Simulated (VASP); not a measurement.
# YbAs: magnetic orders

Wanted: the lowest of several collinear orders of YbAs. The start is a cell from a database of measured crystal structures.

Main program and level: VASP 6.6.1; PBE, DFT+U (Yb f 6 eV), spin-polarised, from parallel moments; plane waves and PAW (Yb, As), in the first sound run; inputs show where later runs differ.

Report form: the programs' logs are mostly left out.

## Step 1: The starting structure

The structure is cubic, space group Fm-3m (No. 225). The conventional cell has a = 5.698 Å, b = 5.698 Å, c = 5.698 Å, α = 90.00°, β = 90.00°, γ = 90.00°. Yb has 6 As at 2.85 Å nearest. Nearest to As lie 6 Yb at 2.85 Å. Farther neighbours are not listed.

Coordinates:

```cif
data_structure
_symmetry_space_group_name_H-M 'Fm-3m'
_symmetry_Int_Tables_number 225
_cell_length_a 5.6980
_cell_length_b 5.6980
_cell_length_c 5.6980
_cell_angle_alpha 90.000
_cell_angle_beta 90.000
_cell_angle_gamma 90.000
_cell_volume 185.00
loop_
_atom_site_label
_atom_site_type_symbol
_atom_site_symmetry_multiplicity
_atom_site_Wyckoff_symbol
_atom_site_fract_x
_atom_site_fract_y
_atom_site_fract_z
_atom_site_occupancy
Yb1 Yb 4 a 0.00000 0.00000 0.00000 1
As1 As 4 b 0.50000 0.00000 0.00000 1
```

## Step 2: Magnetic order, 2 atoms, start order ferro

Each run starts from other signs of the moments at the same geometry and cutoff; gentle mixing helps it keep them. Any wave vector in a name is a fraction of the reciprocal vectors of the first cell as typed.

INCAR

```
SYSTEM = YbAs
PREC = Accurate
ENCUT = 420
EDIFF = 1E-06
NELM = 150
ISMEAR = -1
SIGMA = 0.05
LREAL = .FALSE.
ALGO = Normal
GGA = PE
NBANDS = 22
ISPIN = 2
MAGMOM = 1 0
LDAU = .TRUE.
LDAUTYPE = 2
LDAUL = 3 -1
LDAUU = 6 0
LDAUJ = 0 0
LDAUPRINT = 1
LASPH = .TRUE.
LMAXMIX = 6
AMIX = 0.2
BMIX = 1E-04
AMIX_MAG = 0.8
BMIX_MAG = 1E-04
LORBIT = 11
LWAVE = .FALSE.
LCHARG = .TRUE.
KPAR = 4
```

POSCAR

```
YbAs
1.0
    0.0000000000      2.8490000000      2.8490000000
    2.8490000000      0.0000000000      2.8490000000
    2.8490000000      2.8490000000      0.0000000000
Yb As
1 1
Direct
    0.0000000000      0.0000000000      0.0000000000
    0.5000000000      0.5000000000      0.5000000000
```

KPOINTS

```
Automatic mesh
0
Gamma
12 12 12
0 0 0
```

PAW data sets: Yb and As (PBE family, release 64).

Command:

```sh
$ mpirun -np 4 vasp_std
```

Run time: 47 s. Hardware: 4 MPI ranks of Intel Xeon Platinum 8259CL at 2.50GHz (Skylake/Cascade Lake), shared host; peak memory 0.97 GiB.

DFT+U on an f shell has many metastable occupations, and no search among them was made.

Numbers from this step:

| Property | Result |
| --- | --- |
| electronic cycles | 16 |
| electrons | 29 |
| free energy (TOTEN) | -9.177 eV |
| energy at zero smearing | -9.168 eV |
| Fermi energy | 2.524 eV |
| metallic | yes |

The spin moment in the PAW sphere vanishes on all atoms.

Valence density in the ac plane of the conventional cell at fractional y = 0.000, with atoms of Yb and As within 0.2 Å of it. It is the smooth field of the valence electrons, not physical close to the nuclei.

Ten steps, logarithmic in the rise over the least value, from '_' (0 e/Å³) to '@' (21 e/Å³), each cell a mean:
```
@@%%++::::::--::..::--::::--##@@
##**--::::::--------::::::::++##
==--::....::::::--::::::....::--
::::........::::::::::......::::
::::::......::::::::......::::::
----::::..::--++++==::..::::::--
::----::::--**%%%%##==::::::--::
__::--::::==##@@@@%%++::::----..
..::--::::--##@@@@%%++::::::--::
----::::::::++####**--::::::----
--::::::....::--==--::....::::::
::::::......::::::::........::::
::::......::::::::::::......::::
++==::..::::::------::::..::--++
%%##==::::::--::::----::::--**%%
@@%%++::::----..__::--::::==##@@
```
Columns run along a (5.7 Å), rows up along c (5.7 Å), edges of the conventional cell, whose origin can differ from the input's. Atoms in or near the plane, at fractional coordinates: Yb at (0.00, 0.00), Yb at (0.50, 0.50), As at (0.50, 0.00), As at (0.00, 0.50).

The largest moment at the end is 0.00 μB, and the moments of the cell sum to 0.00 μB.

## Step 3: Magnetic order, 4 atoms, start order antiferro q=(0,0,1/2)

This step: PBE, DFT+U (Yb f 6 eV), spin-polarised, from moments of both signs; plane waves and PAW (Yb, As) (VASP 6.6.1).

System of this step: YbAs. Symmetry: Fm-3m, No. 225, cubic system. The conventional cell has a = 5.698 Å, b = 5.698 Å, c = 5.698 Å, α = 90.00°, β = 90.00°, γ = 90.00°. Nearest to Yb lie 6 As at 2.85 Å. Nearest to As lie 6 Yb at 2.85 Å. Farther neighbours are not listed.

INCAR: that of step 2 with these lines changed.

```diff
@@ -10,5 +10,5 @@
 GGA = PE
-NBANDS = 22
+NBANDS = 40
 ISPIN = 2
-MAGMOM = 1 0
+MAGMOM = 1 -1 0 0
 LDAU = .TRUE.
```

POSCAR

```
YbAs
1.0
    0.0000000000      2.8490000000      2.8490000000
    2.8490000000      0.0000000000      2.8490000000
    5.6980000000      5.6980000000      0.0000000000
Yb As
2 2
Direct
    0.0000000000      0.0000000000      0.0000000000
    0.0000000000      0.0000000000      0.5000000000
    0.5000000000      0.5000000000      0.2500000000
    0.5000000000      0.5000000000      0.7500000000
```

KPOINTS

```
Automatic mesh
0
Gamma
12 12 6
0 0 0
```

Command:

```sh
$ mpirun -np 4 vasp_std
```

Elapsed: 5.2 min, on 4 MPI ranks; peak memory 2.1 GiB.

This step gave:

| Property | Result |
| --- | --- |
| electronic cycles | 23 |
| electrons | 58 |
| free energy (TOTEN) | -18.35 eV |
| energy at zero smearing | -18.34 eV |
| Fermi energy | 2.523 eV |

Spin moment in the PAW sphere by atom:

```
atom  spin moment in the PAW sphere (μB)
 Yb1                             -0.0020
 Yb2                              0.0020
 As3                              0.0000
 As4                              0.0000
```

Valence density in the ac plane at fractional y = 0.000, with atoms of Yb within 0.2 Å of it. It is the smooth field of the valence electrons, not physical close to the nuclei.

Ten steps, logarithmic in the rise over the least value, from '_' (0 e/Å³) to '@' (22 e/Å³), each cell a mean:
```
@@@@%%++..__________..--##%%
%%%%##++::____________..--**
==++++--..________________::
__......____________________
____________________________
____________________________
____________________________
______________________....__
::..________________::--==--
**--..____________..--++####
@@##==..____________--**%%@@
@@@@##==____________::++%%@@
@@@@%%++..__________..--##%%
%%%%##++::____________..--**
==++++--..________________::
....::..____________________
____________________________
____________________________
____________________________
______________________....__
..__________________..------
**==..____________..--++####
%%##==..____________--**%%@@
@@@@##==____________::++%%@@
```
Columns run along a (4.0 Å), rows up along c (8.1 Å). Atoms in or near the plane, at fractional coordinates: Yb at (0.00, 0.00), Yb at (0.00, 0.50).

The largest moment at the end is 0.00 μB, and the moments of the cell sum to 0.00 μB.

## Step 4: Magnetic order, 4 atoms, start order antiferro q=(0,1/2,1/2)

INCAR: that of step 3 with these lines changed.

```diff
@@ -27,3 +27,3 @@
 LWAVE = .FALSE.
-LCHARG = .TRUE.
+LCHARG = .FALSE.
 KPAR = 4
```

POSCAR

```
YbAs
1.0
    0.0000000000      2.8490000000      2.8490000000
    5.6980000000      0.0000000000      5.6980000000
    5.6980000000      2.8490000000      2.8490000000
Yb As
2 2
Direct
    0.0000000000      0.0000000000      0.0000000000
    0.0000000000      0.5000000000      0.0000000000
    0.5000000000      0.0000000000      0.5000000000
    0.5000000000      0.5000000000      0.5000000000
```

KPOINTS

```
Automatic mesh
0
Gamma
12 6 12
0 0 0
```

Command:

```sh
$ mpirun -np 4 vasp_std
```

The job ended after 7.5 min (4 MPI ranks; peak memory 2.4 GiB).

The largest moment at the end is 0.00 μB, and the moments of the cell sum to 0.00 μB.

## Step 5: Summary

This step: collinear magnetic orders, PBE, DFT+U (Yb f 6 eV); plane waves and PAW (VASP 6.6.1).

Derived from the runs above.

This step gave:

| Property | Result |
| --- | --- |
| mean moment in the lowest run | 0 μB |

Orders, by row:

| order | signs | energy above the lowest (meV/magnetic atom) | total moment (μB) | mean moment on carriers (μB) | gap on the mesh (eV) | signs at the end, of the atoms given a moment |
| --- | --- | --- | --- | --- | --- | --- |
| ferro | + | 0.12 | 6.59e-4 | 0 | 0 | 0 |
| antiferro q=(0,0,1/2) | +- | 0.03 | 0 | 0.002 | 0 | 00 |
| antiferro q=(0,1/2,1/2) | +- | 0 | 0 | 0.001 | 0 | 00 |

## Step 6: Outcome

| Quantity | Value |
| --- | --- |
| lowest order | nm |
| mean moment in the lowest run | 0.001 μB |

What this shows: The lowest run started as antiferro q=(0,1/2,1/2) and holds 0.00 μB on average over the atoms that were given a moment. The starts antiferro q=(0,1/2,1/2), antiferro q=(0,0,1/2) and ferro ended within 0.5 meV of each other, with moments of like size, so they probably reached one state. The lowest state carries next to no moment. The starts ferro, antiferro q=(0,0,1/2) and antiferro q=(0,1/2,1/2) ended with other signs than typed, or lost moments. The cell was not relaxed for each state; their pressures run from 5.1 to 5.6 GPa, which can move the order. Only these collinear orders were tried, and their comparison leaves spin-orbit coupling out.

[Lines on the potential files, build, host, timing and source positions are cut from VASP's logs without a mark.]

[Logs are printed without paths, hosts, clocks, repeated set-up lines and the standing remarks that a program may print on its own settings, such as how far it seeks lower states.]

[Hosts, paths, dates, database ids (printed as entryN), source tags and the programs' standing remarks are cut or masked in the printed files.]

[Runs that stopped without an error message from VASP are left out.]

[In band tables of VASP the shares of atoms and orbitals are scaled to a sum of 1 inside the atoms' spheres.]
